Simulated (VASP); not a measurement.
# Te2Pt (Moncheite) with PBE + D3(BJ): from relaxation to properties, part 3 of 4

Aim: relax Te2Pt (Moncheite) with PBE + D3(BJ), compute its properties on that cell and hold them against experiment. The start is a cell from a database of measured crystal structures.

VASP 6.6.1, plane waves and PAW; the level of theory is named at each step.

So far. Step 3 (Single point with fields (PBE + D3(BJ))): In this run the pressure is 0.05 GPa, small enough to go on. Step 4 (Bands along the symmetry lines (PBE + D3(BJ))): There is no gap at this level. The relaxed cell has a = 4.046, c = 5.124 Å (conventional setting).

The database entry behind the starting cell differs from later determinations by our own check (about 0.4 % short, ideal inner coordinate), so it need not match the best structure at ambient conditions.

### 5. Total and projected DOS (PBE + D3(BJ))

Level of this step: PBE with D3(BJ); plane waves and PAW (Te, Pt) (VASP).

A density of states needs more k-points than a total energy; ISMEAR = -5 takes tetrahedra, and LORBIT projects the states on the PAW spheres. The mesh is finer than in the run before.

File INCAR:

```
SYSTEM = Te2Pt
PREC = Accurate
ENCUT = 400
EDIFF = 1E-06
NELM = 100
ISMEAR = -5
SIGMA = 0.05
LREAL = .FALSE.
ALGO = Normal
GGA = PE
IVDW = 12
NBANDS = 24
LORBIT = 11
LWAVE = .FALSE.
LCHARG = .FALSE.
KPAR = 2
NEDOS = 2001
```

File POSCAR:

```
Te2Pt
1.0
    4.0457316313      0.0000000000      0.0000000000
   -2.0228658157      3.5037063697      0.0000000000
    0.0000000000      0.0000000000      5.1244101219
Te Pt
2 1
Direct
    0.3333333333      0.6666666667      0.2653140221
    0.6666666667      0.3333333333      0.7346859779
    0.0000000000      0.0000000000      0.0000000000
```

File KPOINTS:

```
Automatic mesh
0
Gamma
8 8 6
0 0 0
```

The projector-augmented-wave data sets are Te and Pt (PBE family, release 64).

Run with:

```
> mpirun -np 2 vasp_std
```

The program printed:

```text
[... set-up lines as in an earlier step ...]
 entering main loop
       N       E                     dE             d eps       ncg     rms          rms(c)
DAV:   1     0.787922481824E+02    0.78792E+02   -0.76847E+03  2480   0.625E+02
DAV:   2    -0.105221427646E+02   -0.89314E+02   -0.85367E+02  2936   0.143E+02
DAV:   3    -0.138540468016E+02   -0.33319E+01   -0.33139E+01  3056   0.263E+01
DAV:   4    -0.138944182078E+02   -0.40371E-01   -0.40342E-01  2800   0.333E+00
DAV:   5    -0.138953603252E+02   -0.94212E-03   -0.94133E-03  3112   0.486E-01    0.131E+01
DAV:   6    -0.136611996925E+02    0.23416E+00   -0.16920E+00  2632   0.887E+00    0.852E+00
DAV:   7    -0.135465413497E+02    0.11466E+00   -0.39814E-01  2504   0.488E+00    0.399E+00
DAV:   8    -0.135222653995E+02    0.24276E-01   -0.67500E-02  3088   0.175E+00    0.746E-01
DAV:   9    -0.135228871523E+02   -0.62175E-03   -0.41425E-03  2832   0.375E-01    0.313E-01
DAV:  10    -0.135230852873E+02   -0.19814E-03   -0.43890E-04  2960   0.108E-01    0.597E-02
DAV:  11    -0.135230972851E+02   -0.11998E-04   -0.61824E-05  2936   0.325E-02    0.399E-02
DAV:  12    -0.135230894697E+02    0.78155E-05   -0.26888E-06  2984   0.870E-03    0.201E-02
DAV:  13    -0.135230717394E+02    0.17730E-04   -0.25188E-06  2832   0.779E-03    0.595E-03
DAV:  14    -0.135230672623E+02    0.44771E-05   -0.19098E-07  1712   0.237E-03    0.158E-03
DAV:  15    -0.135230663218E+02    0.94045E-06   -0.40098E-08  1560   0.991E-04
   1 F= -.15215772E+02 E0= -.15215772E+02  d E =0.000000E+00
 -----------------------------------------------------------------------------
|                                                                             |
|           W    W    AA    RRRRR   N    N  II  N    N   GGGG   !!!           |
|           W    W   A  A   R    R  NN   N  II  NN   N  G    G  !!!           |
|           W    W  A    A  R    R  N N  N  II  N N  N  G       !!!           |
|           W WW W  AAAAAA  RRRRR   N  N N  II  N  N N  G  GGG   !            |
|           WW  WW  A    A  R   R   N   NN  II  N   NN  G    G                |
|           W    W  A    A  R    R  N    N  II  N    N   GGGG   !!!           |
|                                                                             |
|     Tetrahedron method does not include variations of the Fermi             |
|     occupations, so forces and stress will be inaccurate. We suggest        |
|     using a different smearing scheme ISMEAR = 1 or 2 for metals in         |
|     relaxations.                                                            |
|                                                                             |
 -----------------------------------------------------------------------------
```

The job ended after 13 s (2 MPI ranks of AMD EPYC 9R45, shared host; peak memory 0.37 GiB; 25 s of CPU time).

OUTCAR, selected parts (step 5):

```text
   k-points           NKPTS =     50   k-points in BZ     NKDIM =     50   number of bands    NBANDS=     24

   NELECT =      22.0000    total number of electrons

 E-fermi :   8.8717

 k-point     1 :       0.0000    0.0000    0.0000
  band No.  band energies     occupation
    ...
      6       5.0928      2.00000
      7       5.0928      2.00000
      8       6.1474      2.00000
      9       8.3430      2.00000
     10       8.3430      2.00000
     11       9.6449     -0.21902
     12       9.6449      0.00000
     13      10.4292      0.00000
     14      11.4361      0.00000
     15      13.0319      0.00000
    ...

 Edisp (eV)   -1.69271

  Total       0.10848     0.10848    -0.18615    -0.00000     0.00000    -0.00000
  in kB       2.39282     2.39282    -4.10586    -0.00000     0.00000    -0.00000
  external pressure =        0.23 kB  Pullay stress =        0.00 kB

 POSITION                                       TOTAL-FORCE (eV/Angst)
 -----------------------------------------------------------------------------------
     -0.00000      2.33580      1.35958         0.000000     -0.000000      0.023467
      2.02287      1.16790      3.76483        -0.000000      0.000000     -0.023467
      0.00000      0.00000      0.00000        -0.000000      0.000000      0.000000
 -----------------------------------------------------------------------------------
    total drift:                                0.000000     -0.000000     -0.000000

  FREE ENERGIE OF THE ION-ELECTRON SYSTEM (eV)
  ---------------------------------------------------
  free  energy   TOTEN  =       -15.2157719953 eV

  energy  without entropy=      -15.2157719953  energy(sigma->0) =      -15.21577200

[... 6 parts as in an earlier step ...]

[... 10 further parts left out ...]
```

With tetrahedra the forces and stress of a metal are not exact derivatives of the energy.

This step gave:

- SCF cycles: 15
- irreducible k-points: 50
- free energy (TOTEN): -15.22 eV
- Fermi energy: 8.872 eV
- pressure: 0.02266 GPa
- DOS at the Fermi level: 1.010 states/eV/cell

The density of states has structure finer than the step of the table below, so its rows give means over 0.5 eV, whole bins alone (the curve runs from -12.0 to 6.55 eV). Peaks (eV: height): total -5.55: 6.03, -5.27: 5.48, -3.98: 7.57, -3.43: 11.7; Pt d -5.55: 3.12, -3.98: 5.12, -3.59: 3.79, -3.43: 9.38; Te p -6.54: 1.30, -5.55: 1.21, -5.27: 1.14, 1.90: 0.991; Te s -11.68: 3.51; Pt s -6.54: 0.841, -5.22: 0.168, -3.43: 0.332, 3.74: 0.487.

States under -12.0 eV and over 6.5 eV are left out. Density of states against energy, zero at the Fermi level; means over each step; values in states/eV/cell:

| energy (eV) | total | Pt d | Te p | Te s | Pt s | Te d |
| --- | --- | --- | --- | --- | --- | --- |
| -11.5 | 2.47 | 0.143 | 0.0218 | 1.61 | 0.0285 | 0.00134 |
| -11.0 | 0.545 | 0.0284 | 0.00476 | 0.368 | 0.00364 | 2.2e-4 |
| -10.5 | 0.0223 | 4.7e-4 | 1.4e-4 | 0.0156 | 9.4e-5 | 0 |
| -10.0 | 0 | 0 | 0 | 0 | 0 | 0 |
| -9.5 | 0 | 0 | 0 | 0 | 0 | 0 |
| -9.0 | 0 | 0 | 0 | 0 | 0 | 0 |
| -8.5 | 0 | 0 | 0 | 0 | 0 | 0 |
| -8.0 | 0 | 0 | 0 | 0 | 0 | 0 |
| -7.5 | 0 | 0 | 0 | 0 | 2.8e-6 | 0 |
| -7.0 | 0.481 | 0.0664 | 0.122 | 0.00808 | 0.0758 | 0.00186 |
| -6.5 | 2.47 | 0.433 | 0.629 | 0.0449 | 0.333 | 0.0106 |
| -6.0 | 2.53 | 0.723 | 0.646 | 0.0349 | 0.0921 | 0.00925 |
| -5.5 | 4.02 | 1.92 | 0.835 | 0.0408 | 0.0933 | 0.0281 |
| -5.0 | 2.62 | 1.21 | 0.510 | 0.0695 | 0.0927 | 0.0220 |
| -4.5 | 2.91 | 1.45 | 0.470 | 0.0552 | 0.0962 | 0.0291 |
| -4.0 | 4.89 | 3.18 | 0.543 | 0.0715 | 0.0546 | 0.0411 |
| -3.5 | 4.44 | 3.32 | 0.233 | 0.0391 | 0.137 | 0.0332 |
| -3.0 | 2.76 | 1.33 | 0.483 | 0.0503 | 0.0936 | 0.0215 |
| -2.5 | 2.74 | 1.05 | 0.673 | 0.0310 | 0.0221 | 0.0216 |
| -2.0 | 2.18 | 0.669 | 0.647 | 0.0414 | 0.0180 | 0.0190 |
| -1.5 | 2.22 | 0.493 | 0.765 | 0.0538 | 0.0207 | 0.0234 |
| -1.0 | 1.40 | 0.229 | 0.543 | 0.0333 | 0.0123 | 0.0177 |
| -0.5 | 0.584 | 0.101 | 0.220 | 0.0222 | 0.00703 | 0.00890 |
| 0.0 | 0.961 | 0.288 | 0.279 | 0.0470 | 0.0115 | 0.0187 |
| 0.5 | 1.82 | 0.532 | 0.551 | 0.0712 | 0.0204 | 0.0398 |
| 1.0 | 1.70 | 0.426 | 0.596 | 0.0528 | 0.0202 | 0.0359 |
| 1.5 | 2.02 | 0.466 | 0.794 | 0.0472 | 0.0272 | 0.0385 |
| 2.0 | 1.63 | 0.364 | 0.706 | 0.0271 | 0.0144 | 0.0250 |
| 2.5 | 0.207 | 0.0445 | 0.0929 | 0.00278 | 0.00357 | 0.00335 |
| 3.0 | 0.211 | 0.0105 | 0.0295 | 0.00373 | 0.0447 | 0.0224 |
| 3.5 | 1.43 | 0.0973 | 0.225 | 0.0351 | 0.259 | 0.138 |
| 4.0 | 1.75 | 0.0925 | 0.298 | 0.0451 | 0.305 | 0.165 |
| 4.5 | 1.16 | 0.0614 | 0.183 | 0.0363 | 0.144 | 0.115 |
| 5.0 | 2.38 | 0.135 | 0.269 | 0.0661 | 0.143 | 0.277 |
| 5.5 | 0.893 | 0.0517 | 0.0796 | 0.0147 | 0.0178 | 0.126 |
| 6.0 | 1.62 | 0.0764 | 0.126 | 0.0396 | 0.0250 | 0.248 |

The finer mesh and the other smearing move the Fermi level by +0.04 eV from the 6×6×4 run, a small shift, which tests the Fermi level alone. Of the states within 0.3 eV of the Fermi level, the largest shares in the PAW spheres are Te p 30 % and Pt d 29 %. The rest lies in smaller channels or between the spheres.

### 6. Vibrations at Γ (PBE + D3(BJ))

Zone-centre modes test whether the atoms sit at a minimum within this cell. IBRION = 6 takes the force constants from differences of forces between displaced cells, so the forces must be tight.

File INCAR:

```
SYSTEM = Te2Pt
PREC = Accurate
ENCUT = 400
EDIFF = 1E-08
NELM = 100
ISMEAR = 1
SIGMA = 0.2
LREAL = .FALSE.
ALGO = Normal
GGA = PE
IVDW = 12
NBANDS = 17
LORBIT = 11
LWAVE = .FALSE.
LCHARG = .FALSE.
KPAR = 2
IBRION = 6
NFREE = 2
POTIM = 0.015
ISIF = 2
NSW = 1
```

POSCAR is that of step 5.

File KPOINTS:

```
Automatic mesh
0
Gamma
11 11 8
0 0 0
```

Run with:

```
> mpirun -np 2 vasp_std
```

The program printed:

```text
[... set-up lines as in an earlier step ...]
 entering main loop
       N       E                     dE             d eps       ncg     rms          rms(c)
DAV:   1     0.862700160602E+02    0.86270E+02   -0.80419E+03  3804   0.884E+02
DAV:   2    -0.104929386194E+02   -0.96763E+02   -0.94338E+02  4802   0.179E+02
DAV:   3    -0.138485568093E+02   -0.33556E+01   -0.33287E+01  4437   0.345E+01
DAV:   4    -0.138909569511E+02   -0.42400E-01   -0.42389E-01  5267   0.423E+00
DAV:   5    -0.138915945053E+02   -0.63755E-03   -0.63754E-03  4619   0.415E-01    0.131E+01
DAV:   6    -0.136415742242E+02    0.25002E+00   -0.21469E+00  3897   0.124E+01    0.873E+00
DAV:   7    -0.135420762311E+02    0.99498E-01   -0.54132E-01  3845   0.697E+00    0.383E+00
DAV:   8    -0.135171815678E+02    0.24895E-01   -0.72160E-02  4133   0.222E+00    0.899E-01
DAV:   9    -0.135161112942E+02    0.10703E-02   -0.73944E-03  4226   0.706E-01    0.384E-01
DAV:  10    -0.135161756665E+02   -0.64372E-04   -0.10847E-03  4334   0.210E-01    0.782E-02
DAV:  11    -0.135161636744E+02    0.11992E-04   -0.12943E-04  4420   0.788E-02    0.558E-02
DAV:  12    -0.135161662601E+02   -0.25858E-05   -0.77291E-06  4590   0.174E-02    0.359E-02
DAV:  13    -0.135161665038E+02   -0.24361E-06   -0.45976E-06  3883   0.153E-02    0.752E-03
DAV:  14    -0.135161660168E+02    0.48696E-06   -0.14963E-06  4704   0.915E-03    0.942E-04
DAV:  15    -0.135161660884E+02   -0.71639E-07   -0.10015E-07  4020   0.202E-03    0.551E-04
DAV:  16    -0.135161660824E+02    0.59990E-08   -0.35685E-09  3435   0.431E-04
   1 F= -.15208872E+02 E0= -.15208139E+02  d E =-.219695E-02
 Found     4 degrees of freedom:
 Finite differences POTIM= 0.01500 DOF=   4
 bond charge predicted
       N       E                     dE             d eps       ncg     rms          rms(c)
DAV:   1    -0.135153406151E+02    0.82547E-03   -0.90875E-02 16570   0.160E+00    0.916E-02
DAV:   2    -0.135155390709E+02   -0.19846E-03   -0.22267E-03 19625   0.280E-01    0.355E-02
DAV:   3    -0.135155415404E+02   -0.24695E-05   -0.21906E-05 20430   0.329E-02    0.203E-02
DAV:   4    -0.135155425014E+02   -0.96108E-06   -0.19342E-06 20587   0.957E-03    0.460E-03
DAV:   5    -0.135155425402E+02   -0.38713E-07   -0.18381E-07 20571   0.312E-03    0.222E-03
DAV:   6    -0.135155425382E+02    0.19259E-08   -0.40791E-08 18834   0.157E-03
   2 F= -.15208249E+02 E0= -.15207523E+02  d E =-.217923E-02
[...]
3 F= -.15208249E+02 E0= -.15207523E+02  d E =-.217924E-02
[...]
4 F= -.15208794E+02 E0= -.15208141E+02  d E =-.196171E-02
[...]
5 F= -.15207098E+02 E0= -.15206305E+02  d E =-.237868E-02
[...]
6 F= -.15207535E+02 E0= -.15206804E+02  d E =-.219485E-02
[...]
7 F= -.15207535E+02 E0= -.15206804E+02  d E =-.219486E-02
[...]
8 F= -.15207678E+02 E0= -.15206944E+02  d E =-.220132E-02
 Finite differences progress:
  Degree of freedom:   4/  4
  Displacement:        1/  2
  Total:               7/  8
 bond charge predicted
       N       E                     dE             d eps       ncg     rms          rms(c)
DAV:   1    -0.135096143263E+02    0.53584E-02   -0.49500E+00  3747   0.114E+01    0.439E-01
DAV:   2    -0.135155814501E+02   -0.59671E-02   -0.59439E-02  4042   0.168E+00    0.179E-01
DAV:   3    -0.135151974891E+02    0.38396E-03   -0.14523E-03  4732   0.249E-01    0.122E-01
DAV:   4    -0.135149803437E+02    0.21715E-03   -0.11981E-03  4053   0.184E-01    0.325E-02
DAV:   5    -0.135149744506E+02    0.58930E-05   -0.46136E-05  4221   0.528E-02    0.164E-02
DAV:   6    -0.135149724066E+02    0.20440E-05   -0.17191E-05  4203   0.250E-02    0.115E-02
DAV:   7    -0.135149728184E+02   -0.41180E-06   -0.12513E-06  4553   0.799E-03    0.194E-03
DAV:   8    -0.135149727528E+02    0.65568E-07   -0.42967E-07  4043   0.360E-03    0.100E-03
DAV:   9    -0.135149727594E+02   -0.65511E-08   -0.35019E-08  4543   0.107E-03
   9 F= -.15207678E+02 E0= -.15206944E+02  d E =-.220132E-02
 Finite differences progress:
  Degree of freedom:   4/  4
  Displacement:        2/  2
  Total:               8/  8
```

Wall time 3.5 min (2 MPI ranks); peak memory 1.4 GiB.

From OUTCAR (step 6):

```text
   k-points           NKPTS =    110   k-points in BZ     NKDIM =    110   number of bands    NBANDS=     17

   NELECT =      22.0000    total number of electrons

 Edisp (eV)   -1.69270

 E-fermi :   8.7997

 k-point     1 :       0.0000    0.0000    0.0000
  band No.  band energies     occupation
    ...
      6       5.1103      2.00000
      7       5.1103      2.00000
      8       6.1613      2.00000
      9       8.3402      2.00545
     10       8.3402      2.00545
     11       9.6465     -0.00000
     12       9.6465     -0.00000
     13      10.4196     -0.00000
     14      11.4349     -0.00000
     15      13.0356      0.00000
    ...

 Edisp (eV)   -1.69270

  Total       0.07355     0.07355    -0.17717    -0.00000     0.00000    -0.00000
  in kB       1.62227     1.62227    -3.90777    -0.00000     0.00000    -0.00000
  external pressure =       -0.22 kB  Pullay stress =        0.00 kB

 POSITION                                       TOTAL-FORCE (eV/Angst)
 -----------------------------------------------------------------------------------
     -0.00000      2.33580      1.35958        -0.000000     -0.000000     -0.021409
      2.02287      1.16790      3.76483        -0.000000      0.000000     -0.137883
      0.00000      0.00000     -0.01500         0.000000      0.000000      0.159292
 -----------------------------------------------------------------------------------
    total drift:                                0.000000      0.000000     -0.000019

  FREE ENERGIE OF THE ION-ELECTRON SYSTEM (eV)
  ---------------------------------------------------
  free  energy   TOTEN  =       -15.2076776542 eV

  energy  without entropy=      -15.2054763305  energy(sigma->0) =      -15.20694388

 Eigenvectors and eigenvalues of the dynamical matrix
 ----------------------------------------------------

   1 f  =    5.123793 THz    32.193738 2PiTHz  170.911321 cm-1    21.190294 meV
             X         Y         Z           dx          dy          dz
     -0.000000  2.335804  1.359578     0.106960   -0.452848    0.000000
      2.022866  1.167902  3.764832     0.106960   -0.452848    0.000000
      0.000000  0.000000  0.000000    -0.173087    0.732814    0.000000

   2 f  =    5.123793 THz    32.193738 2PiTHz  170.911321 cm-1    21.190294 meV
             X         Y         Z           dx          dy          dz
     -0.000000  2.335804  1.359578     0.452848    0.106960    0.000000
      2.022866  1.167902  3.764832     0.452848    0.106960   -0.000000
      0.000000  0.000000  0.000000    -0.732814   -0.173087    0.000000

   3 f  =    4.845394 THz    30.444508 2PiTHz  161.624943 cm-1    20.038930 meV
             X         Y         Z           dx          dy          dz
     -0.000000  2.335804  1.359578    -0.000000    0.000000   -0.465477
      2.022866  1.167902  3.764832    -0.000000    0.000000   -0.465477
      0.000000  0.000000  0.000000     0.000000    0.000000    0.752769

   4 f  =    4.620389 THz    29.030758 2PiTHz  154.119575 cm-1    19.108383 meV
             X         Y         Z           dx          dy          dz
     -0.000000  2.335804  1.359578    -0.000000   -0.000000    0.707107
      2.022866  1.167902  3.764832    -0.000000    0.000000   -0.707107
      0.000000  0.000000  0.000000     0.000000    0.000000    0.000000

   5 f  =    3.134764 THz    19.696300 2PiTHz  104.564456 cm-1    12.964334 meV
             X         Y         Z           dx          dy          dz
     -0.000000  2.335804  1.359578    -0.162539    0.688172    0.000000
      2.022866  1.167902  3.764832     0.162539   -0.688172   -0.000000
      0.000000  0.000000  0.000000     0.000000    0.000000    0.000000

   6 f  =    3.134764 THz    19.696300 2PiTHz  104.564456 cm-1    12.964334 meV
             X         Y         Z           dx          dy          dz
     -0.000000  2.335804  1.359578     0.688172    0.162539    0.000000
      2.022866  1.167902  3.764832    -0.688172   -0.162539   -0.000000
      0.000000  0.000000  0.000000     0.000000    0.000000    0.000000

   7 f/i=    0.000473 THz     0.002971 2PiTHz    0.015773 cm-1     0.001956 meV
             X         Y         Z           dx          dy          dz
     -0.000000  2.335804  1.359578    -0.000000    0.000000   -0.532288
      2.022866  1.167902  3.764832    -0.000000    0.000000   -0.532288
      0.000000  0.000000  0.000000     0.000000    0.000000   -0.658284

   8 f/i=    0.001124 THz     0.007062 2PiTHz    0.037490 cm-1     0.004648 meV
             X         Y         Z           dx          dy          dz
     -0.000000  2.335804  1.359578     0.155421   -0.509247    0.000000
      2.022866  1.167902  3.764832     0.155421   -0.509247   -0.000000
      0.000000  0.000000  0.000000     0.192088   -0.629386    0.000000

   9 f/i=    0.001124 THz     0.007062 2PiTHz    0.037490 cm-1     0.004648 meV
             X         Y         Z           dx          dy          dz
     -0.000000  2.335804  1.359578     0.509247    0.155421   -0.000000
      2.022866  1.167902  3.764832     0.509247    0.155421    0.000000
      0.000000  0.000000  0.000000     0.629386    0.192088    0.000000

 ELASTIC MODULI CONTR FROM IONIC RELAXATION (kBar)
 Direction    XX          YY          ZZ          XY          YZ          ZX
 --------------------------------------------------------------------------------
 XX        -385.2051   -228.8726   -328.1622      0.0000    146.6628     -0.0000
 YY        -228.8726   -385.2051   -328.1622      0.0000   -146.6628      0.0000
 ZZ        -328.1622   -328.1622   -350.7388      0.0000     -0.0000      0.0000
 XY           0.0000      0.0000      0.0000    -78.1662      0.0000    146.6628
 YZ         146.6628   -146.6628     -0.0000      0.0000   -275.1825      0.0000
 ZX          -0.0000      0.0000      0.0000    146.6628      0.0000   -275.1825
 --------------------------------------------------------------------------------

[... 6 parts as in an earlier step ...]

[... 10 further parts left out ...]
```

CONTCAR:

```
Te2Pt
   1.00000000000000
     4.0457316312999998    0.0000000000000000    0.0000000000000000
    -2.0228658156999999    3.5037063697000002    0.0000000000000000
     0.0000000000000000    0.0000000000000000    5.1244101218999996
  Te              Pt
     2     1
Direct
     0.3333333332999970    0.6666666667000030    0.2653140221000001
     0.6666666667000030    0.3333333332999970    0.7346859778999999
     0.0000000000000000    0.0000000000000000   -0.0029271661797511
```

The last energy, forces, stress and levels in OUTCAR belong to the last displaced cell, not to the cell of POSCAR.

This step gave:

```
bands                     : 17
irreducible k-points      : 110
pressure of the cell      : -0.02853 GPa
largest force of the cell : 0.05720 eV/Å
```

The modes at Γ (shares of kinetic energy by element, %):

```
mode  frequency (cm⁻¹)  symmetry  Te %  Pt %
   1               0.0  acoustic    57    43
   2               0.0  acoustic    57    43
   3               0.0  acoustic    57    43
   4             104.6        Eg   100     0
   5             104.6        Eg   100     0
   6             154.1       A1g   100     0
   7             161.6       A2u    43    57
   8             170.9        Eu    43    57
   9             170.9        Eu    43    57
```

Displacements in mode 5 (104.6 cm⁻¹), the largest set to 1:
```
Te1 -0.24  1.00  0.00
Te2  0.24 -1.00  0.00
Pt3  0.00  0.00  0.00
```

Displacements in mode 9 (170.9 cm⁻¹), the largest set to 1:
```
Te1  0.18 -0.76  0.00
Te2  0.18 -0.76  0.00
Pt3 -0.24  1.00  0.00
```

The three acoustic modes come out at zero, and all others are real. By the characters of their eigenvectors the optical modes sort into (cm⁻¹) Raman active: Eg 105, A1g 154; infrared active: A2u 162, Eu 171. With a centre of inversion no mode is active in both.

[end of part 3 of 4]

[Lines on the potential files, build, host, timing and source positions are cut from VASP's logs without a mark.]

[Logs are printed without paths, hosts, clocks, repeated set-up lines and the standing remarks that a program may print on its own settings, such as how far it seeks lower states.]

[Hosts, paths, dates, database ids (printed as entryN), source tags and the programs' standing remarks are cut or masked in the printed files.]

[A measured line is paired with the nearest computed mode of its activity, which favours agreement.]

[In band tables of VASP the shares of atoms and orbitals are scaled to a sum of 1 inside the atoms' spheres.]
